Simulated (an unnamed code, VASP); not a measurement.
# InSi27C26 (Moissanite 3C) in two plane-wave programs, part 2 of 2

Wanted: the spread between two codes on one cell, functional and k mesh.  The structure shown is the end of the VASP relaxation below.

VASP 6.6.1 and the unnamed code.

So far: Set-up; VASP: relaxation, PBEsol.

**3. The unnamed code: single point, PBEsol**

Level of this step: the unnamed code beside VASP: Kohn-Sham DFT, plane waves, PBEsol (unnamed code).

The unnamed code runs on its default PAW (the set named soft_2) files.

The same cell, functional, mesh and smearing now go to the unnamed code, which takes its cutoff from its data sets.

Input file input.yaml:

```yaml
crystal:
  lattice:
    - [0.0, 6.537, 6.537]
    - [6.537, 0.0, 6.537]
    - [6.537, 6.537, 0.0]
  atoms:
    - { symbol: Si, position: [0.00014982, 0.9997284, 6.782e-05] }
    - { symbol: Si, position: [0.00057854, 0.99827341, 0.33317405] }
    - { symbol: Si, position: [0.00064677, 0.99824533, 0.66787117] }
    - { symbol: Si, position: [0.00041556, 0.33296656, 0.99833985] }
    - { symbol: Si, position: [0.91153867, 0.3623827, 0.36297448], spin: 0.6 }
    - { symbol: Si, position: [0.00031168, 0.33297123, 0.66792947] }
    - { symbol: Si, position: [0.00056903, 0.66762876, 0.99844355] }
    - { symbol: Si, position: [0.00035956, 0.66767844, 0.33333976] }
    - { symbol: Si, position: [0.00163789, 0.66598577, 0.66607515] }
    - { symbol: Si, position: [0.33483317, 0.99892857, 0.99902693] }
    - { symbol: Si, position: [0.35031394, 0.95080395, 0.34959958], spin: 0.6 }
    - { symbol: Si, position: [0.33468656, 0.99899771, 0.66735094] }
    - { symbol: Si, position: [0.35080651, 0.35013515, 0.94856772] }
    - { symbol: Si, position: [0.34970729, 0.34936897, 0.34962963], spin: 0.6 }
    - { symbol: Si, position: [0.33432606, 0.33258483, 0.66624124] }
    - { symbol: Si, position: [0.33460239, 0.66718113, 0.99916391] }
    - { symbol: Si, position: [0.33441286, 0.66648808, 0.33260913] }
    - { symbol: Si, position: [0.33446965, 0.66657469, 0.6663063] }
    - { symbol: Si, position: [0.66736192, 0.99935896, 0.99973946] }
    - { symbol: Si, position: [0.66714691, 0.99942624, 0.33378753] }
    - { symbol: Si, position: [0.66737764, 0.99953113, 0.66658748] }
    - { symbol: Si, position: [0.66699497, 0.33327498, 0.99982242] }
    - { symbol: Si, position: [0.6665953, 0.33367142, 0.33384979] }
    - { symbol: Si, position: [0.66676224, 0.33364555, 0.66554023] }
    - { symbol: Si, position: [0.66729926, 0.66630893, 0.99977674] }
    - { symbol: Si, position: [0.66683127, 0.66528036, 0.33394982] }
    - { symbol: Si, position: [0.66717178, 0.66635184, 0.66675936] }
    - { symbol: In, position: [0.22282171, 0.25977422, 0.25710575], spin: 0.6 }
    - { symbol: C, position: [0.24940715, 0.24814263, 0.59117344] }
    - { symbol: C, position: [0.24952853, 0.24804302, 0.91052348] }
    - { symbol: C, position: [0.24948123, 0.59119453, 0.2483371] }
    - { symbol: C, position: [0.25084402, 0.58305792, 0.58297419] }
    - { symbol: C, position: [0.24963298, 0.59155205, 0.91062851] }
    - { symbol: C, position: [0.24976195, 0.91096572, 0.24821757] }
    - { symbol: C, position: [0.24974713, 0.91101387, 0.59114499] }
    - { symbol: C, position: [0.25042211, 0.91643717, 0.91665621] }
    - { symbol: C, position: [0.58966791, 0.24838292, 0.24876893] }
    - { symbol: C, position: [0.58338642, 0.24767298, 0.58432964] }
    - { symbol: C, position: [0.59030255, 0.24824606, 0.91269363] }
    - { symbol: C, position: [0.58345591, 0.58418861, 0.24788825] }
    - { symbol: C, position: [0.58351324, 0.58419542, 0.58444087] }
    - { symbol: C, position: [0.5842223, 0.58283972, 0.91653925] }
    - { symbol: C, position: [0.59022767, 0.91253774, 0.24869439] }
    - { symbol: C, position: [0.58433612, 0.9160837, 0.58336099] }
    - { symbol: C, position: [0.58446817, 0.91609069, 0.91635805] }
    - { symbol: C, position: [0.91238285, 0.24600011, 0.2460805] }
    - { symbol: C, position: [0.91251076, 0.24589964, 0.59514936] }
    - { symbol: C, position: [0.91648812, 0.24970111, 0.91676948] }
    - { symbol: C, position: [0.91266189, 0.59480772, 0.24617192] }
    - { symbol: C, position: [0.91768393, 0.58266282, 0.58303178] }
    - { symbol: C, position: [0.91786555, 0.58264338, 0.91641534] }
    - { symbol: C, position: [0.91666563, 0.91650047, 0.25005262] }
    - { symbol: C, position: [0.91790898, 0.9163046, 0.58285699] }
    - { symbol: C, position: [0.91684139, 0.91641002, 0.91671174] }
total_charge: -1
hamiltonian:
  xc: pbesol
  pseudopotentials: { kind: paw }
magnetization:
  spin_polarized: true
kpoints:
  mp_grid: { grid: [2, 2, 2] }
scf:
  occupations: { method: gaussian, width: 0.05 }
  n_extra_bands: 20
output:
  forces: true
  eigenvalues: true
```

Run with:

```bash
$ dft run input.yaml --threads 8 --pin off --max-ram 18432MiB --backend cpu --events-out ev --progress --plain --runs-dir out
```

Numbers of over 12 decimals in the logs are rounded to 6 here.

What it wrote:

```text
Warning: the band count 133 (scf.n_extra_bands) hosts the net moment |M| = 2.4000 μB (N_el = 226) but caps the reachable moment at 2·n_bands − N_el = 40.0000 μB, below the 169 bands that the automatic rule leaves for it — a moment growing past the seed, or the majority channel's smearing tail, pins there with fewer empty majority states than that count leaves; raise or omit scf.n_extra_bands unless the cap is intended
scf.n_extra_bands = 20 over 113 filled bands (N_el = 226.0): the run solves 133 bands
Engine: dft, aarch64-unknown-linux-gnu
Pseudopotentials: kind: paw
Pseudopotential: Si, paw, valence charge 4, recommended cutoff 420 eV (normal), Si.paw
Pseudopotential: In, paw, valence charge 13, recommended cutoff 420 eV (normal), In.paw
Pseudopotential: C, paw, valence charge 4, recommended cutoff 420 eV (normal), C.paw
Functional definition: PBEsol
  exchange = pbesol_x
  correlation = pbesol_c
Crystal: 54 atoms, lattice volume = 558.683 Å³
Basis set: ecut = 420 eV, 10969 PW (Γ), exchange–correlation on 128×128×128 points (8 copies of the dense FFT grid, shifted against one another)
Bands: 133, of which v1, the nominal top of the filled ones, is band 113 counted from 1 (112 counted from 0)
Symmetry: 1 space group operations
Space group: P1 (ITA 1), of the structure as read, at distance tolerance 8.2e-5 Å
Magnetic group: BNS 1.1 (UNI 1), of the structure as read, at distance tolerance 8.2e-5 Å
k-points: 8
Non-local potential: Si, projectors of the file, l = 0: 2, l = 1: 2, l = 2: 2
Non-local potential: In, projectors of the file, l = 0: 2, l = 1: 2, l = 2: 2, l = 3: 2
Non-local potential: C, projectors of the file, l = 0: 2, l = 1: 2, l = 2: 1
PAW form: soft (Blöchl's): semilocal exchange-correlation on the pseudo side does not see the compensation charge
PAW frozen core: Si, regenerated for the run's functional, and the local potential with it (the file was generated under x = pbe(κ = 0.804, μ = 0.219515), c = pbe(β = 0.066725))
PAW frozen core: In, regenerated for the run's functional, and the local potential with it (the file was generated under x = pbe(κ = 0.804, μ = 0.219515), c = pbe(β = 0.066725))
PAW frozen core: C, regenerated for the run's functional, and the local potential with it (the file was generated under x = pbe(κ = 0.804, μ = 0.219515), c = pbe(β = 0.066725))
PAW one-centre angular grid: Si, 110 points (default); XC on 64 Gauss nodes
PAW one-centre angular grid: In, 590 points (default); XC on 64 Gauss nodes
PAW one-centre angular grid: C, 110 points (default); XC on 64 Gauss nodes
Initial density: superposition of atomic densities (chi_scale 0.1, normalization cell, long waves kept (reshape's long-wave potential 0.16 eV rms))
Starting moments: Σ|m| = 2.4 μB on 4 of 54 sites
Initial wavefunctions: pseudopotential atomic-orbital guess
Functional: x = pbesol(κ = 0.804, μ = 0.123457), c = pbesol(β = 0.046)
SCF iter   1: F=—  HF=-28754.950666 eV  |F-HF|=—  |Δ(HF+E_count)|=         —  Δρ=7.18e-2 (↑7.12e-2 ↓7.18e-2)  dr2=1.39e2  dr2_m=3.10e-1  M=0.048 μB ∫|m|=0.367 μB  β_m=0.30  ethr=3.10e-3  ⟨swp⟩=6.7  Hψ=10198  notcnv=0  defer=3
preconditioner: auto → Resta (q_TF=auto, 2.346 Å⁻¹)  ε∞=5.4  [insulator: Δε(μ)=0.084 eV  Ē_g=11.287 eV  σ=0.050 eV  W_gap=0.74  n_scr=112 (ndim 8)  ℏωp=23.6 eV  f_vac=0.000  D(μ)=2.31/eV (n_scr^D=8)  ε∞_Penn≈5.4]
spin=Collinear: Resta preconditioning applied to the charge; magnetization (m = ρ↑ − ρ↓) channel mixes plain (no charge-response kernel on spin).
SCF iter   2: F=—  HF=-28726.228108 eV  |F-HF|=—  |Δ(HF+E_count)|=    2.87e1  Δρ=4.08e-2 (↑4.07e-2 ↓4.08e-2)  dr2=4.39e1  dr2_m=1.44e-1  M=0.313 μB ∫|m|=0.408 μB  β_m=0.30  ethr=3.10e-3  ⟨swp⟩=3.0  Hψ=4495  notcnv=0  defer=206
preconditioner: auto → Kerker (q_TF=auto, 2.346 Å⁻¹)  [metal: Δε(μ)=0.021 eV  Ē_g=10.854 eV  σ=0.050 eV  W_gap=0.23  n_scr=112 (ndim 8)  ℏωp=23.6 eV  f_vac=0.000  D(μ)=8.28/eV (n_scr^D=50)]
spin=Collinear: Kerker preconditioning applied to the charge; magnetization (m = ρ↑ − ρ↓) channel mixes plain (no charge-response kernel on spin).
SCF iter   3: F=—  HF=-28713.422142 eV  |F-HF|=—  |Δ(HF+E_count)|=    1.28e1  Δρ=1.43e-2 (↑1.41e-2 ↓1.43e-2)  dr2=2.64e0  dr2_m=7.21e-2  M=0.293 μB ∫|m|=0.386 μB  β_m=0.30  ethr=3.10e-3  ⟨swp⟩=3.9  Hψ=3997  notcnv=0  defer=206
SCF iter   4: F=—  HF=-28712.867784 eV  |F-HF|=—  |Δ(HF+E_count)|=   5.54e-1  Δρ=5.42e-3 (↑5.09e-3 ↓5.42e-3)  dr2=3.67e-1  dr2_m=3.73e-2  M=0.269 μB ∫|m|=0.338 μB  β_m=0.30  ethr=1.17e-3  ⟨swp⟩=2.0  Hψ=2569  notcnv=0  defer=206
SCF iter   5: F=—  HF=-28712.838711 eV  |F-HF|=—  |Δ(HF+E_count)|=   2.91e-2  Δρ=2.51e-3 (↑2.36e-3 ↓2.51e-3)  dr2=3.75e-2  dr2_m=1.98e-2  M=0.233 μB ∫|m|=0.287 μB  β_m=0.30  ethr=1.62e-4  ⟨swp⟩=3.1  Hψ=3643  notcnv=0  defer=206
SCF iter   6: F=—  HF=-28712.839518 eV  |F-HF|=—  |Δ(HF+E_count)|=   8.07e-4  Δρ=1.51e-3 (↑1.51e-3 ↓1.44e-3)  dr2=6.10e-3  dr2_m=1.05e-2  M=0.214 μB ∫|m|=0.255 μB  β_m=0.30  ethr=1.66e-5  ⟨swp⟩=2.0  Hψ=3649  notcnv=0  defer=206
SCF iter   7: F=—  HF=-28712.843489 eV  |F-HF|=—  |Δ(HF+E_count)|=   3.97e-3  Δρ=1.10e-3 (↑1.10e-3 ↓1.05e-3)  dr2=2.27e-3  dr2_m=5.64e-3  M=0.195 μB ∫|m|=0.228 μB  β_m=0.30  ethr=2.70e-6  ⟨swp⟩=3.0  Hψ=3738  notcnv=0  defer=206
Mixer restart at iter 7: flushing history
[...]
SCF iter  11: F=—  HF=-28712.848446 eV  |F-HF|=—  |Δ(HF+E_count)|=   3.55e-4  Δρ=3.13e-5 (↑3.13e-5 ↓3.11e-5)  dr2=1.05e-6  dr2_m=4.86e-6  M=0.026 μB ∫|m|=0.029 μB  β_m=0.96  ethr=2.54e-8  ⟨swp⟩=2.9  Hψ=4003  notcnv=0  defer=206
SCF iter  12: F=—  HF=-28712.848464 eV  |F-HF|=—  |Δ(HF+E_count)|=   1.74e-5  Δρ=1.15e-5 (↑1.15e-5 ↓1.03e-5)  dr2=9.73e-7  dr2_m=5.21e-7  M=0.010 μB ∫|m|=0.011 μB  β_m=0.98  ethr=4.65e-10  ⟨swp⟩=3.1  Hψ=5354  notcnv=0  defer=206
SCF iter  13: F=—  HF=-28712.848465 eV  |F-HF|=—  |Δ(HF+E_count)|=   1.75e-6  Δρ=5.30e-6 (↑5.30e-6 ↓5.27e-6)  dr2=3.22e-7  dr2_m=1.25e-7  M=0.005 μB ∫|m|=0.006 μB  β_m=0.99  ethr=4.31e-10  ⟨swp⟩=2.9  Hψ=3769  notcnv=0  defer=206
SCF iter  14: F=—  HF=-28712.848466 eV  |F-HF|=—  |Δ(HF+E_count)|=   5.29e-7  Δρ=2.08e-6 (↑2.08e-6 ↓2.03e-6)  dr2=5.37e-8  dr2_m=1.75e-8  M=0.002 μB ∫|m|=0.002 μB  β_m=0.99  ethr=4.42e-11  ⟨swp⟩=12.9  Hψ=12226  notcnv=0
SCF iter  15: F=—  HF=-28712.848466 eV  |F-HF|=—  |Δ(HF+E_count)|=   7.51e-8  Δρ=6.08e-7 (↑6.08e-7 ↓5.05e-7)  dr2=4.68e-9  dr2_m=1.14e-9  M=0.000 μB ∫|m|=0.000 μB  β_m=1.00  ethr=2.37e-11  ⟨swp⟩=4.3  Hψ=7460  notcnv=0
SCF iter  16: F=-28712.848466 eV  HF=-28712.848466 eV  |F-HF|=5.60e-10  |Δ(HF+E_count)|=   3.41e-9  Δρ=2.17e-7 (↑1.60e-7 ↓2.17e-7)  dr2=9.08e-10  dr2_m=9.11e-11  M=0.000 μB ∫|m|=0.000 μB  ethr=2.07e-12  ⟨swp⟩=3.0  Hψ=5520  notcnv=0
SCF 1 converged in 16 iterations: F = -28712.848466 eV  dr2 = 9.08e-10
  greatest PAW one-centre occupation: 0.978 electrons in one spin orbital (limit 2), on the In atom at site 27 (counted from 0), in its partial waves of l = 2
WARN: the starting moments were not kept: the SCF closed with an absolute magnetisation of 5.3e-5 μB, where they sum to 2.4 μB in size (4 sites). That is at most 0.1 of that sum. Measured as dr2_m measures the in/out step, that magnetisation stands 9.2e-11 eV from none, at or under the dr2_threshold of 1.0e-7 eV: it is no larger than a step whose dr2_m would equal this threshold. The system may hold no moment; this S [...]
SCF converged after 16 iterations
Magnetization: 0.0000 μB (113.0000 up, 113.0000 down)
Absolute magnetization: 0.0001 μB (∫|ρ↑−ρ↓|, with the PAW one-centre terms)
Spin contamination: 0.0000 ħ² per cell (⟨S²⟩ above its minimum at these occupations)
Per-site moments (μB) at R_I (Å): [(8.274634704100517e-10, 0.778332), (8.423103080282544e-8, 0.772067), (1.3903027171511368e-7, 0.771800), (4.036615064144097e-9, 0.772068), (-2.2635753814732636e-7, 0.767843), (1.380736102165632e-7, 0.771783), (5.125857718366027e-9, 0.772017), (8.423023132921174e-8, 0.772034), (3.1765065267909524e-8, 0.775944), (-2.8446447392949356e-10, 0.776103), (1.525905737517631e-6, 0.759602), (1. [...]
Free energy (F): -28712.848466 eV
Harris-Foulkes:  -28712.848466 eV  (|F-HF|=5.60e-10)
Internal energy: -28712.837003 eV  (E = F + TS)
E sigma→0 (E₀):  -28712.842735 eV
Entropy (-TS):   -0.011463 eV (-0.212 meV/atom)
Fermi energy:    11.567198 eV
--- Per-component energies (eV) ---
  E_band       = 818.184457
  E_kinetic    = 3859.124671
  E_local      = -3892.333333  (includes V_loc(G=0)·N_el)
  E_nonlocal   = 1755.628000
  E_hartree    = 1330.146939
  E_xc         = -3015.199431
  E_vxc        = -3019.226202  (∫ρ·V_xc dr)
  E_paw        = -20035.649841  (= ΣΔE_a)
  E_vpaw       = -545.303067  (= ΣTr[D̂ρ^β])
  E_aug_tail   = 0.000340  (compensation charges beyond the density's cutoff)
  E_ewald      = -8716.191003
  E_core_change = 1.636653  (= ΣΔE_core)
  E_smearing   = -0.011463  (= −TS)
  E_closure    = 0.000000  (closes the sum)
  E_deformation_potential = -18.594557  (in the stress; not in F)
  Σ components = -28712.848466   (vs F -28712.848466, Δ=0.00e0)
--- Forces (eV/Å), atoms counted from 1 ---
  atom   1  Si    -0.00182392    -0.00139606     0.00118439
  atom   2  Si     0.00457131     0.00008470     0.00570968
  atom   3  Si     0.00176497    -0.00615173     0.00547940
  atom   4  Si     0.00546656     0.01174950     0.00549446
  atom   5  Si    -0.24631413     0.24182217     0.26188783
  atom   6  Si    -0.00561357     0.00020457     0.00439929
  atom   7  Si    -0.00132299     0.00521989     0.00110359
  atom   8  Si    -0.00771146     0.00205657     0.00318416
  atom   9  Si     0.00940230    -0.00387644    -0.00733443
  atom  10  Si    -0.00046130    -0.00270485     0.00069466
  atom  11  Si     0.23093072    -0.24153634     0.19690842
  atom  12  Si    -0.00890087    -0.00248866     0.00208279
  atom  13  Si     0.24756157     0.21489179    -0.24390551
  atom  14  Si    -0.20608304    -0.23350878    -0.22141432
  atom  15  Si    -0.00749125     0.00543056    -0.02046039
  atom  16  Si    -0.01176408     0.00241579     0.00045303
  atom  17  Si    -0.00929141    -0.02051399    -0.00071708
  atom  18  Si     0.02156153     0.00413490     0.00313873
  atom  19  Si     0.00776305    -0.00853104     0.00050565
  atom  20  Si    -0.00212584    -0.00878469     0.00246385
  atom  21  Si    -0.00139932    -0.00070000    -0.00745405
  atom  22  Si    -0.00083215    -0.00342585    -0.00182180
  atom  23  Si    -0.02989175     0.00597117     0.00469827
  atom  24  Si    -0.00404575     0.03207310     0.00540606
[...]
atom  47  C      0.03724737    -0.00597291    -0.03331711
  atom  48  C     -0.00146997     0.00255244     0.00819496
  atom  49  C      0.04064128    -0.03779092    -0.01458020
  atom  50  C      0.00823077    -0.00599401    -0.00002166
  atom  51  C      0.00960036    -0.00916689    -0.00425003
  atom  52  C     -0.00085350     0.00153117    -0.00089609
  atom  53  C      0.00545260    -0.00426609    -0.01302121
  atom  54  C      0.00135580    -0.00327879     0.00000776
  max |Σ_I F_I| component: 2.72e-6 eV/Å
--- Band table (eV; the first three rows and the last of 16) ---
  k-point 0 ↑: bands = [... 109 lower, 9.5346, 11.1797, 11.6651, 11.6875, 12.1480, 12.2818, 12.2847, 12.4181, ... 16 higher]
  k-point 1 ↑: bands = [... 109 lower, 9.3814, 10.4013, 11.3072, 11.5532, 12.0621, 12.3848, 12.3862, 12.5507, ... 16 higher]
  k-point 2 ↑: bands = [... 109 lower, 9.3806, 10.4053, 11.3091, 11.5457, 12.0648, 12.3843, 12.3890, 12.5515, ... 16 higher]
  k-point 7 ↓: bands = [... 109 lower, 9.3809, 10.4043, 11.3103, 11.5461, 12.0649, 12.3846, 12.3895, 12.5521, ... 16 higher]
```

The job ended after 27 s (8 threads of Arm Neoverse V2, shared host; peak memory 3.9 GiB).

**4. Side by side**

Known differences besides the PAW data sets themselves: the data sets hold 226 valence electrons in the unnamed code (default PAW (the set named soft_2) files) and 216 in VASP; the cutoff is 420 eV in the unnamed code and 400 eV in VASP (PREC = Normal, projectors in real space); the unnamed code makes its cores anew for this functional, VASP keeps those of its PBE data sets; VASP leaves aspherical gradient terms in its spheres out (LASPH is not set), the unnamed code keeps them. Total energies have different zeros and are not compared.

At this near-relaxed geometry the largest component of a force difference is 245 meV/Å.

**5. What moves the difference**

The difference is large enough to ask for its cause, so further runs change the set-up of one program at a time, as the table lists.

```tsv
run	r.m.s. force difference (meV/Å)
as above	65
cores kept as stored, as VASP does, whose cores stay as stored	64
norm-conserving potentials (cutoff 1116 eV)	63
```

Wall times of the further runs, in the table's order: the unnamed code 27 s and the unnamed code 1.8 min, on 8 threads of Arm Neoverse V2, shared host.

**6. Outcome**

- r.m.s. force difference (single point, PBEsol): 65 meV/Å

**Reading.** The r.m.s. force difference is 65 meV/Å (single point, PBEsol), beyond the 12 meV/Å picked in this series as the mark of a large difference. For single point, PBEsol: no further run halves the r.m.s. force difference; only the unnamed code's side was varied. 1 further run on this material is not shown. How closely two codes agree says nothing of how well the functional describes the real material.

[Lines on the potential files, build, host, timing and source positions are cut from VASP's logs without a mark.]

[Logs are printed without paths, hosts, clocks, repeated set-up lines and the standing remarks that a program may print on its own settings, such as how far it seeks lower states.]

[Hosts, paths, dates, database ids (printed as entryN), source tags and the programs' standing remarks are cut or masked in the printed files.]
